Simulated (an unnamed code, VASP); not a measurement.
# Cross-check of AlFe2B2 between VASP and the unnamed code, part 2 of 3

Aim: how closely do two programs agree when they are given the same cell, functional and k mesh?

VASP 6.6.1 and the unnamed code.

So far: Set-up; VASP: single point, PBEsol, DFT+U.

## 3. The unnamed code: single point, PBEsol, DFT+U

Level of this step: the unnamed code beside VASP: Kohn-Sham DFT, plane waves, PBEsol, DFT+U (unnamed code).

The unnamed code runs on its default PAW (the set named soft_2) files.

The same cell, functional, mesh and smearing now go to the unnamed code, which takes its cutoff from its data sets.

Contents of input.yaml:

```yaml
crystal:
  lattice:
    - [1.4615, -5.523, 0.0]
    - [1.4615, 5.523, 0.0]
    - [0.0, 0.0, 2.875]
  atoms:
    - { symbol: Fe, position: [0.352, 0.648, 0.5], spin: 3.0 }
    - { symbol: Fe, position: [0.648, 0.352, 0.5], spin: 3.0 }
    - { symbol: Al, position: [0.0, 0.0, 0.0] }
    - { symbol: B, position: [0.22, 0.78, 0.0] }
    - { symbol: B, position: [0.78, 0.22, 0.0] }
hamiltonian:
  xc: pbesol
  pseudopotentials: { kind: paw }
  hubbard: { sites: [{ species: Fe, l: d, u_eff: 2.0 }] }
magnetization:
  spin_polarized: true
kpoints:
  mp_grid: { grid: [10, 10, 10] }
scf:
  occupations: { method: methfessel_paxton, width: 0.1 }
  n_extra_bands: 10
output:
  forces: true
  stress: true
  eigenvalues: true
  write_density: true
  write_potential: true
  elf: true
  volumetric_format: npy
```

On the command line:

```console
$ dft run input.yaml --threads 2 --pin off --max-ram 4608MiB --backend cpu --events-out ev --progress --plain --runs-dir out
```

Numbers of over 12 decimals in the logs are rounded to 6 here.

The log of the run:

```text
Fe: projections on atomic orbitals take those of the free atom [Ne] 3s2 3p6 3d6 4s2, of charge +0.00 (hamiltonian.pseudopotentials.projection_atoms); the dataset's partial waves leave at most 1.1e-6 of an orbital's norm unspanned inside its sphere
Al: projections on atomic orbitals take those of the free atom [Ne] 3s2 3p1, of charge +0.00 (hamiltonian.pseudopotentials.projection_atoms); the dataset's partial waves leave at most 3.3e-8 of an orbital's norm unspanned inside its sphere
B: projections on atomic orbitals take those of the free atom [He] 2s2 2p1, of charge +0.00 (hamiltonian.pseudopotentials.projection_atoms); the dataset's partial waves leave at most 3.0e-9 of an orbital's norm unspanned inside its sphere
scf.n_extra_bands = 10 over 21 filled bands (N_el = 41.0): the run solves 31 bands
Engine: dft, aarch64-unknown-linux-gnu
Pseudopotentials: kind: paw
Pseudopotential: Fe, paw, valence charge 16, recommended cutoff 420 eV (normal), Fe.paw
Pseudopotential: Al, paw, valence charge 3, recommended cutoff 420 eV (normal), Al.paw
Pseudopotential: B, paw, valence charge 3, recommended cutoff 420 eV (normal), B.paw
Functional definition: PBEsol
  exchange = pbesol_x
  correlation = pbesol_c
Crystal: 5 atoms, lattice volume = 46.413 Å³
Basis set: ecut = 420 eV, 903 PW (Γ), exchange–correlation on 80×80×40 points (8 copies of the dense FFT grid, shifted against one another)
Bands: 31, of which v1, the nominal top of the filled ones, is band 21 counted from 1 (20 counted from 0)
Symmetry: 8 space group operations
Space group: Cmmm (ITA 65), of the structure as read, at distance tolerance 3.6e-5 Å
Magnetic group: BNS 65.481 (UNI 579), of the structure as read, at distance tolerance 3.6e-5 Å
k-points: 186 of 1000
Non-local potential: Fe, projectors of the file, l = 0: 3, l = 1: 2, l = 2: 3, l = 3: 1
Non-local potential: Al, projectors of the file, l = 0: 2, l = 1: 2, l = 2: 1
Non-local potential: B, projectors of the file, l = 0: 2, l = 1: 2, l = 2: 1
PAW form: soft (Blöchl's): semilocal exchange-correlation on the pseudo side does not see the compensation charge
PAW frozen core: Fe, regenerated for the run's functional, and the local potential with it (the file was generated under x = pbe(κ = 0.804, μ = 0.219515), c = pbe(β = 0.066725))
PAW frozen core: Al, regenerated for the run's functional, and the local potential with it (the file was generated under x = pbe(κ = 0.804, μ = 0.219515), c = pbe(β = 0.066725))
PAW frozen core: B, regenerated for the run's functional, and the local potential with it (the file was generated under x = pbe(κ = 0.804, μ = 0.219515), c = pbe(β = 0.066725))
PAW one-centre angular grid: Fe, 590 points (default); XC on 64 Gauss nodes
PAW one-centre angular grid: Al, 110 points (default); XC on 64 Gauss nodes
PAW one-centre angular grid: B, 110 points (default); XC on 64 Gauss nodes
Initial density: superposition of atomic densities (chi_scale 0.1, normalization cell)
Starting moments: Σ|m| = 6 μB on 2 of 5 sites
Initial wavefunctions: pseudopotential atomic-orbital guess
Functional: x = pbesol(κ = 0.804, μ = 0.123457), c = pbesol(β = 0.046)
SCF iter   1: F=—  HF=-9727.155279 eV  |F-HF|=—  |Δ(HF+E_count)|=         —  Δρ=6.55e-2 (↑6.55e-2 ↓4.34e-2)  dr2=9.73e0  dr2_m=3.04e-1  M=4.473 μB ∫|m|=5.192 μB  β_m=0.30  ethr=3.10e-3  ⟨swp⟩=5.9  Hψ=46374  notcnv=0  defer=12
preconditioner: auto → Kerker (q_TF=auto, 2.672 Å⁻¹)  [metal: Δε(μ)=0.002 eV  Ē_g=10.343 eV  σ=0.100 eV  W_gap=0.01  n_scr=14 (ndim 8)  ℏωp=27.3 eV  f_vac=0.000  D(μ)=3.27/eV (n_scr^D=44)]
spin=Collinear: Kerker preconditioning applied to the charge; magnetization (m = ρ↑ − ρ↓) channel mixes plain (no charge-response kernel on spin).
SCF iter   2: F=—  HF=-9726.290857 eV  |F-HF|=—  |Δ(HF+E_count)|=   8.64e-1  Δρ=3.99e-2 (↑3.99e-2 ↓3.75e-2)  dr2=4.89e0  dr2_m=3.46e-1  M=4.158 μB ∫|m|=4.927 μB  β_m=0.30  ethr=3.10e-3  ⟨swp⟩=2.2  Hψ=18129  notcnv=0  defer=1282
SCF iter   3: F=—  HF=-9725.617480 eV  |F-HF|=—  |Δ(HF+E_count)|=   6.73e-1  Δρ=3.44e-2 (↑3.44e-2 ↓3.18e-2)  dr2=1.53e0  dr2_m=3.81e-1  M=3.885 μB ∫|m|=4.717 μB  β_m=0.30  ethr=3.10e-3  ⟨swp⟩=2.2  Hψ=16971  notcnv=0  defer=1286
SCF iter   4: F=—  HF=-9725.452136 eV  |F-HF|=—  |Δ(HF+E_count)|=   1.65e-1  Δρ=3.68e-2 (↑3.12e-2 ↓3.68e-2)  dr2=1.53e-1  dr2_m=4.69e-1  M=3.550 μB ∫|m|=4.445 μB  β_m=0.30  ethr=3.10e-3  ⟨swp⟩=2.3  Hψ=17286  notcnv=0  defer=1268
SCF iter   5: F=—  HF=-9725.517980 eV  |F-HF|=—  |Δ(HF+E_count)|=   6.58e-2  Δρ=2.73e-2 (↑2.73e-2 ↓2.66e-2)  dr2=2.43e-2  dr2_m=3.08e-1  M=3.476 μB ∫|m|=4.359 μB  β_m=0.30  ethr=3.72e-4  ⟨swp⟩=2.1  Hψ=19161  notcnv=0  defer=1255
SCF iter   6: F=—  HF=-9725.594404 eV  |F-HF|=—  |Δ(HF+E_count)|=   7.64e-2  Δρ=2.55e-2 (↑2.55e-2 ↓2.37e-2)  dr2=2.85e-3  dr2_m=2.57e-1  M=3.354 μB ∫|m|=4.229 μB  β_m=0.30  ethr=5.93e-5  ⟨swp⟩=1.9  Hψ=14567  notcnv=0  defer=1252
SCF iter   7: F=—  HF=-9725.658879 eV  |F-HF|=—  |Δ(HF+E_count)|=   6.45e-2  Δρ=2.24e-2 (↑2.24e-2 ↓2.09e-2)  dr2=1.67e-3  dr2_m=1.99e-1  M=3.273 μB ∫|m|=4.121 μB  β_m=0.30  ethr=6.96e-6  ⟨swp⟩=2.0  Hψ=19971  notcnv=0  defer=1246
[...]
Symmetry: 1 space group operations
k-points: 504 of 1000 (time reversal used)
Starting moments: Σ|m| = 8 μB on 2 of 5 sites
[...]
preconditioner: auto → Kerker (q_TF=auto, 2.672 Å⁻¹)  [metal: Δε(μ)=0.005 eV  Ē_g=10.642 eV  σ=0.100 eV  W_gap=0.03  n_scr=14 (ndim 8)  ℏωp=27.3 eV  f_vac=0.000  D(μ)=3.18/eV (n_scr^D=40)]
spin=Collinear: Kerker preconditioning applied to the charge; magnetization (m = ρ↑ − ρ↓) channel mixes plain (no charge-response kernel on spin).
[...]
SCF iter  16: F=—  HF=-9725.822749 eV  |F-HF|=—  |Δ(HF+E_count)|=         —  Δρ=2.35e-4 (↑2.27e-4 ↓2.35e-4)  dr2=2.93e-5  dr2_m=1.26e-5  M=3.001 μB ∫|m|=3.534 μB  β_m=0.68  ethr=1.43e-6  ⟨swp⟩=3.8  Hψ=72381  notcnv=0  defer=2758
SCF iter  17: F=—  HF=-9725.822771 eV  |F-HF|=—  |Δ(HF+E_count)|=   2.17e-5  Δρ=3.98e-4 (↑2.50e-4 ↓3.98e-4)  dr2=1.88e-4  dr2_m=5.55e-6  M=3.001 μB ∫|m|=3.533 μB  β_m=0.68  ethr=7.15e-8  ⟨swp⟩=2.5  Hψ=54512  notcnv=0  defer=2748
SCF iter  18: F=—  HF=-9725.822782 eV  |F-HF|=—  |Δ(HF+E_count)|=   1.06e-5  Δρ=4.82e-4 (↑3.45e-4 ↓4.82e-4)  dr2=3.31e-4  dr2_m=5.09e-6  M=3.001 μB ∫|m|=3.533 μB  β_m=0.33  ethr=7.15e-8  ⟨swp⟩=2.0  Hψ=46934  notcnv=0  defer=2748
SCF iter  19: F=—  HF=-9725.821248 eV  |F-HF|=—  |Δ(HF+E_count)|=         —  Δρ=9.28e-5 (↑9.28e-5 ↓5.58e-5)  dr2=3.42e-6  dr2_m=1.21e-6  M=3.001 μB ∫|m|=3.533 μB  β_m=0.50  ethr=7.15e-8  ⟨swp⟩=2.5  Hψ=42459  notcnv=0  defer=2748
Mixer restart at iter 19: flushing history
iteration 19: the input's own smearing fills from here on; a Gaussian of 0.1 eV has filled iterations ahead of it
SCF iter  20: F=—  HF=-9725.821249 eV  |F-HF|=—  |Δ(HF+E_count)|=   9.61e-7  S|Δr|=    0.00e0  Δρ=6.99e-5 (↑5.00e-5 ↓6.99e-5)  dr2=3.96e-6  dr2_m=5.19e-7  M=3.001 μB ∫|m|=3.533 μB  β_m=0.52  ethr=8.35e-9  ⟨swp⟩=2.6  Hψ=45796  notcnv=0  defer=2748
SCF iter  21: F=—  HF=-9725.821249 eV  |F-HF|=—  |Δ(HF+E_count)|=   2.87e-7  S|Δr|=    0.00e0  Δρ=5.35e-5 (↑4.99e-5 ↓5.35e-5)  dr2=3.57e-6  dr2_m=2.93e-7  M=3.001 μB ∫|m|=3.533 μB  β_m=0.52  ethr=8.35e-9  ⟨swp⟩=2.2  Hψ=38187  notcnv=0  defer=2748
SCF iter  22: F=—  HF=-9725.821250 eV  |F-HF|=—  |Δ(HF+E_count)|=   7.38e-7  S|Δr|=    0.00e0  Δρ=7.94e-5 (↑6.09e-5 ↓7.94e-5)  dr2=9.29e-6  dr2_m=1.20e-7  M=3.001 μB ∫|m|=3.533 μB  β_m=0.37  ethr=8.35e-9  ⟨swp⟩=2.2  Hψ=36659  notcnv=0  defer=2748  recentre
SCF iter  23: F=—  HF=-9725.821249 eV  |F-HF|=—  |Δ(HF+E_count)|=   5.36e-7  S|Δr|=    0.00e0  Δρ=1.21e-5 (↑8.90e-6 ↓1.21e-5)  dr2=1.11e-7  dr2_m=1.38e-8  M=3.001 μB ∫|m|=3.533 μB  β_m=0.67  ethr=8.35e-9  ⟨swp⟩=2.1  Hψ=34016  notcnv=0  defer=2748
SCF iter  24: F=-9725.821249 eV  HF=-9725.821249 eV  |F-HF|=1.02e-9  |Δ(HF+E_count)|=   1.66e-8  S|Δr|=    0.00e0  Δρ=1.50e-6 (↑1.50e-6 ↓1.28e-6)  dr2=2.14e-9  dr2_m=3.07e-10  M=3.001 μB ∫|m|=3.532 μB  ethr=2.44e-10  ⟨swp⟩=12.1  Hψ=196386  notcnv=0
SCF 2 converged in 24 iterations: F = -9725.821249 eV  dr2 = 2.14e-9
  greatest PAW one-centre occupation: 1.002 electrons in one spin orbital (limit 2), on the Fe atom at site 0 (counted from 0), in its partial waves of l = 1
an SCF from ferromagnetic starting moments (4.00, 4.00, 0.00, 0.00, 0.00 Bohr magnetons, atom by atom) closed no lower than the state that the run had reached (-0.00 meV in free energy), which stands; the SCF set out from the atoms and, under a Hubbard term, can stand on another filling of the shells than the run's state, so that by this SCF it is not known whether that order lies lower
this state was not tested for a lower state beside it, because cold or Methfessel-Paxton smearing, or corrected tetrahedra, fill the levels in a way that the test cannot read (fill_not_monotonic; see scf.lower_state_search)
SCF converged after 20 iterations
Magnetization: 3.0009 μB (22.0004 up, 18.9996 down)
Absolute magnetization: 3.5351 μB (∫|ρ↑−ρ↓|, with the PAW one-centre terms)
Spin contamination: 0.1271 ħ² per cell (⟨S²⟩ above its minimum at these occupations)
Per-site moments (μB) at R_I (Å): [(1.526607, 0.844606), (1.526607, 0.844606), (-0.043754, 1.002424), (-0.011849, 0.661961), (-0.011849, 0.661961)]
Free energy (F): -9725.821249 eV
Harris-Foulkes:  -9725.821249 eV  (|F-HF|=7.63e-9)
Internal energy: -9725.821293 eV  (E = F + TS)
E sigma→0 (E₀):  -9725.821260 eV
Entropy (-TS):   0.000044 eV (0.009 meV/atom)
Fermi energy:    15.353781 eV
--- Per-component energies (eV) ---
  E_band       = -458.601432
  E_kinetic    = 839.401305
  E_local      = -5734.259103  (includes V_loc(G=0)·N_el)
  E_nonlocal   = 470.513029
  E_hartree    = 2495.770196
  E_xc         = -343.167514
  E_vxc        = -415.549174  (∫ρ·V_xc dr)
  E_hubbard    = 3.444394  (on-site DFT+U / exact-exchange correction)
  E_vhub       = -7.016034  (the Hubbard potential's part of the band-sum identity)
  E_paw        = -3275.460693  (= ΣΔE_a)
  E_vpaw       = -603.224430  (= ΣTr[D̂ρ^β])
  E_aug_tail   = 0.001657  (compensation charges beyond the density's cutoff)
  E_ewald      = -4182.471528
  E_core_change = 0.406964  (= ΣΔE_core)
  E_smearing   = 0.000044  (= −TS)
  E_closure    = 0.000000  (closes the sum)
  Σ components = -9725.821249   (vs F -9725.821249, Δ=0.00e0)
--- Forces (eV/Å), atoms counted from 1 ---
  atom   1  Fe     0.00000000    -0.30512370     0.00000000
  atom   2  Fe    -0.00000000     0.30512370    -0.00000000
  atom   3  Al    -0.00000000     0.00000000     0.00000000
  atom   4  B     -0.00000000     2.90256038    -0.00000000
  atom   5  B      0.00000000    -2.90256038     0.00000000
  max |Σ_I F_I| component: 4.44e-16 eV/Å
--- Stress (GPa, compression-positive) ---
        4.940007       0.000000       0.000000
        0.000000      -1.150625       0.000000
        0.000000       0.000000      -2.052194
  P = ⅓ Tr σ = 0.5791 GPa (5.791 kbar)
--- Band table (eV; the first three rows and the last of 372) ---
  k-point 0 ↑: bands = [... 17 lower, 13.5630, 13.6656, 13.7193, 13.8269, 14.3102, 16.8244, 19.9907, 20.1263, ... 6 higher]
  k-point 1 ↑: bands = [... 17 lower, 13.2268, 13.4623, 13.7108, 13.7688, 14.7543, 16.3315, 20.0246, 20.0722, ... 6 higher]
  k-point 2 ↑: bands = [... 17 lower, 13.1006, 13.2516, 13.4375, 13.7440, 15.3339, 15.3990, 19.5707, 19.7017, ... 6 higher]
  k-point 185 ↓: bands = [... 17 lower, 14.6018, 14.7581, 16.2729, 16.6613, 17.2243, 17.2611, 18.1880, 19.1102, ... 6 higher]
Occupation matrices written to <dir>
```

It took 4.9 min on 2 threads of Arm Neoverse V1, shared host; peak memory 2 GiB.

The run ends at a pressure of 0.58 GPa, with forces up to 2.9 eV/Å.

## 4. Differences

Known differences besides the PAW data sets themselves: U acts on the PAW sphere in VASP and on atomic orbitals in the unnamed code, so only states and trends compare; the data sets hold 41 valence electrons in the unnamed code (default PAW (the set named soft_2) files) and 25 in VASP; the cutoff is 420 eV in the unnamed code and 400 eV in VASP; the unnamed code makes its cores anew for this functional, VASP keeps those of its PBE data sets; site moments are counted in spheres of each program's own size. Total energies have different zeros and are not compared.

The two programs side by side:

| quantity | unnamed code | VASP | difference |
| --- | --- | --- | --- |
| pressure (GPa) | 0.58 | -0.86 | +1.44 |
| total moment (μB) | 3.00 | 3.00 | 0.00 |
| moment on Fe1 (μB) | 1.53 | 1.62 | -0.09 |
| moment on Fe2 (μB) | 1.53 | 1.62 | -0.09 |

Forces (eV/Å; atoms numbered as in POSCAR):

| atom | unnamed code x, y, z | VASP x, y, z |
| --- | --- | --- |
| Fe1 | 0.000, -0.305, 0.000 | 0.000, -0.243, 0.000 |
| Fe2 | 0.000, 0.305, 0.000 | 0.000, 0.243, 0.000 |
| Al3 | 0.000, 0.000, 0.000 | 0.000, 0.000, 0.000 |
| B4 | 0.000, 2.903, 0.000 | 0.000, 2.916, 0.000 |
| B5 | 0.000, -2.903, 0.000 | 0.000, -2.916, 0.000 |

The forces differ by 23 meV/Å r.m.s., which is 2.2 % of the r.m.s. force of 1.07 eV/Å (both taken over all components). The unnamed code's pressure holds a Pulay correction of 0.17 GPa; VASP's holds none.

## 5. VASP: single point, PBEsol, spin-orbit coupling

With cell and atoms fixed, the geometry can't cause a difference; cores, projectors, grids and the points listed under the comparison can.

Contents of INCAR:

```
SYSTEM = AlFe2B2
PREC = Accurate
ENCUT = 400
EDIFF = 1E-06
NELM = 150
ISMEAR = 1
SIGMA = 0.1
LREAL = .FALSE.
ALGO = Normal
GGA = PS
LNONCOLLINEAR = .TRUE.
MAGMOM = 0 0 3 0 0 3 0 0 0 0 0 0 0 0 0
NBANDS = 36
GGA_COMPAT = .FALSE.
LASPH = .TRUE.
LSORBIT = .TRUE.
LORBMOM = .TRUE.
ISYM = -1
LMAXMIX = 4
LORBIT = 11
LWAVE = .FALSE.
LCHARG = .FALSE.
KPAR = 4
```

Contents of POSCAR:

```
AlFe2B2
1.0
    1.4615000000     -5.5230000000      0.0000000000
    1.4615000000      5.5230000000      0.0000000000
    0.0000000000      0.0000000000      2.8750000000
Fe Al B
2 1 2
Direct
    0.3520000000      0.6480000000      0.5000000000
    0.6480000000      0.3520000000      0.5000000000
    0.0000000000      0.0000000000      0.0000000000
    0.2200000000      0.7800000000      0.0000000000
    0.7800000000      0.2200000000      0.0000000000
```

Contents of KPOINTS:

```
Automatic mesh
0
Gamma
8 8 8
0 0 0
```

The projector-augmented-wave data sets are Fe, Al and B (PBE family, release 64).

On the command line:

```console
$ mpirun -np 4 vasp_ncl
```

The log of the run:

```text
[banner, memory and clock lines left out]
running    4 mpi-ranks, on    1 nodes
[...]
[... a notice as in an earlier step ...]

 LDA part: xc-table for (Slater+PW92), standard interpolation
 POSCAR, INCAR and KPOINTS ok, starting setup
[...]
entering main loop
       N       E                     dE             d eps       ncg     rms          rms(c)
DAV:   1     0.168560418465E+03    0.16856E+03   -0.84535E+03 36888   0.123E+03
DAV:   2    -0.253729029041E+02   -0.19393E+03   -0.18378E+03 36868   0.338E+02
DAV:   3    -0.443741969545E+02   -0.19001E+02   -0.17888E+02 46624   0.120E+02
DAV:   4    -0.453731712934E+02   -0.99897E+00   -0.98154E+00 53508   0.283E+01
[...]
DAV:  35    -0.378158832868E+02    0.79456E-06   -0.19894E-05 37420   0.324E-02    0.153E-03
DAV:  36    -0.378158831148E+02    0.17201E-06   -0.11377E-05 37376   0.252E-02    0.132E-03
DAV:  37    -0.378158830848E+02    0.30010E-07   -0.85238E-06 37336   0.222E-02
   1 F= -.37815883E+02 E0= -.37815593E+02  d E =-.869642E-03  mag=    -0.0001     0.0003     2.5973
```

Parts of OUTCAR (step 5):

```text
  Total        1.4174417     -0.7981082     -1.6532772      0.0000025      0.0000001      0.0000014
  in kB       48.9298721    -27.5505741    -57.0708776      0.0000879      0.0000043      0.0000499
  external PRESSURE =     -11.8971932 kB  Pullay stress =       0.0000000 kB

 POSITION                                       TOTAL-FORCE (eV/Angst)
 -----------------------------------------------------------------------------------
      1.46150      1.63481      1.43750        -0.000000     -0.265275      0.000000
      1.46150     -1.63481      1.43750         0.000004      0.265193     -0.000001
      0.00000      0.00000      0.00000        -0.000002      0.000042      0.000000
      1.46150      3.09288      0.00000        -0.000001      2.875593     -0.000001
      1.46150     -3.09288      0.00000        -0.000002     -2.875552      0.000001
 -----------------------------------------------------------------------------------
    total drift:                                0.000008     -0.000154     -0.000001

  FREE ENERGIE OF THE ION-ELECTRON SYSTEM (eV)
  ---------------------------------------------------
  free  energy   TOTEN  =       -37.8158830848 eV

  energy  without entropy=      -37.8150134424  energy(sigma->0) =      -37.81559320

 magnetization (x)
# of ion       s       p       d       tot
------------------------------------------
    1        0.000   0.000  -0.000  -0.000
    2       -0.000  -0.000  -0.000  -0.000
    3        0.000   0.000   0.000   0.000
    4        0.000   0.000   0.000   0.000
    5       -0.000  -0.000   0.000  -0.000
--------------------------------------------------
tot         -0.000  -0.000  -0.000  -0.000

 magnetization (y)
# of ion       s       p       d       tot
------------------------------------------
    1        0.000   0.000   0.000   0.000
    2       -0.000  -0.000   0.000   0.000
    3        0.000   0.000   0.000   0.000
    4        0.000   0.000   0.000   0.000
    5       -0.000  -0.000   0.000  -0.000
--------------------------------------------------
tot         -0.000   0.000   0.000   0.000

 magnetization (z)
# of ion       s       p       d       tot
------------------------------------------
    1        0.012   0.007   1.316   1.335
    2        0.012   0.007   1.316   1.335
    3       -0.008  -0.004   0.000  -0.012
    4       -0.005  -0.001   0.000  -0.006
    5       -0.005  -0.001   0.000  -0.006
--------------------------------------------------
tot          0.006   0.006   2.632   2.645

[... 1 part as in an earlier step ...]

[... 2 further parts left out ...]
[key lines of the parts left out:]
E-fermi :   8.3139
```

The run ends at a pressure of -1.19 GPa, with forces up to 2.9 eV/Å.

## 6. The unnamed code: single point, PBEsol, spin-orbit coupling

The same cell, functional, mesh and smearing now go to the unnamed code, which takes its cutoff from its data sets.

input.yaml, the sections that differ from step 3:

```yaml
crystal:
  lattice:
    - [1.4615, -5.523, 0.0]
    - [1.4615, 5.523, 0.0]
    - [0.0, 0.0, 2.875]
  atoms:
    - { symbol: Fe, position: [0.352, 0.648, 0.5], spin: 3.0, spin_axis: [0.0, 0.0, 3.0] }
    - { symbol: Fe, position: [0.648, 0.352, 0.5], spin: 3.0, spin_axis: [0.0, 0.0, 3.0] }
    - { symbol: Al, position: [0.0, 0.0, 0.0] }
    - { symbol: B, position: [0.22, 0.78, 0.0] }
    - { symbol: B, position: [0.78, 0.22, 0.0] }
hamiltonian:
  xc: pbesol
  pseudopotentials: { kind: paw_fr }
magnetization:
  noncollinear: true
  spin_orbit: true
kpoints:
  mp_grid: { grid: [8, 8, 8] }
# scf, output: as in step 3
```

On the command line:

```console
$ dft run input.yaml --threads 2 --pin off --max-ram 4608MiB --backend cpu --events-out ev --progress --plain --runs-dir out
```

The log of the run:

```text
[...]
k-point 1: bands = [... 37 lower, 14.6519, 14.6642, 14.9843, 15.3442, 15.4126, 15.8693, 16.2875, 16.3424, ... 6 higher]
  k-point 2: bands = [... 37 lower, 14.4014, 14.4313, 14.5296, 15.2018, 15.4907, 15.9633, 16.0327, 16.2608, ... 6 higher]
  k-point 104: bands = [... 37 lower, 14.2553, 14.4339, 14.4527, 14.7612, 15.8825, 15.9901, 16.5144, 16.6156, ... 6 higher]
[key lines of the parts left out:]
SCF converged after 16 iterations
Magnetization: |M| = 2.6047 μB,  M = (+0.0000, -0.0000, +2.6047) μB
Free energy (F): -9729.755403 eV
Fermi energy:    15.509809 eV
P = ⅓ Tr σ = -1.6338 GPa (-16.338 kbar)
```

Elapsed: 98 s, on 2 threads; peak memory 0.78 GiB; 3.2 min of CPU time.

The run ends at a pressure of -1.63 GPa, with forces up to 2.8 eV/Å.

## 7. Side by side

What differs besides the data sets and the points named for the pairs above, as far as they apply: spin-orbit coupling enters by fully relativistic files in the unnamed code and inside the spheres in VASP; non-collinear GGA is multicollinear in the unnamed code and locally collinear in VASP; the data sets hold 41 valence electrons in the unnamed code (fully relativistic PAW (standard-fr) files) and 25 in VASP. Total energies have different zeros and are not compared.

Both answers:

| quantity | unnamed code | VASP | difference |
| --- | --- | --- | --- |
| pressure (GPa) | -1.63 | -1.19 | -0.44 |
| moment on Fe1, size (μB) | 1.28 | 1.33 | -0.06 |
| moment on Fe2, size (μB) | 1.28 | 1.33 | -0.06 |
| moment on B4, size (μB) | 0.12 | 0.01 | +0.12 |
| moment on B5, size (μB) | 0.12 | 0.01 | +0.12 |

Forces (eV/Å; atoms numbered as in POSCAR):

| atom | unnamed code x, y, z | VASP x, y, z |
| --- | --- | --- |
| Fe1 | 0.000, -0.192, 0.000 | 0.000, -0.265, 0.000 |
| Fe2 | 0.000, 0.192, 0.000 | 0.000, 0.265, 0.000 |
| Al3 | 0.000, 0.000, 0.000 | 0.000, 0.000, 0.000 |
| B4 | 0.000, 2.838, 0.000 | 0.000, 2.876, 0.000 |
| B5 | 0.000, -2.838, 0.000 | 0.000, -2.876, 0.000 |

The forces differ by 30 meV/Å r.m.s., which is 2.9 % of the r.m.s. force of 1.05 eV/Å (both taken over all components). The unnamed code's pressure holds a Pulay correction of 0.16 GPa; VASP's holds none.

(Part 2 of 3 ends here.)

[Lines on the potential files, build, host, timing and source positions are cut from VASP's logs without a mark.]

[Logs are printed without paths, hosts, clocks, repeated set-up lines and the standing remarks that a program may print on its own settings, such as how far it seeks lower states.]

[Hosts, paths, dates, database ids (printed as entryN), source tags and the programs' standing remarks are cut or masked in the printed files.]
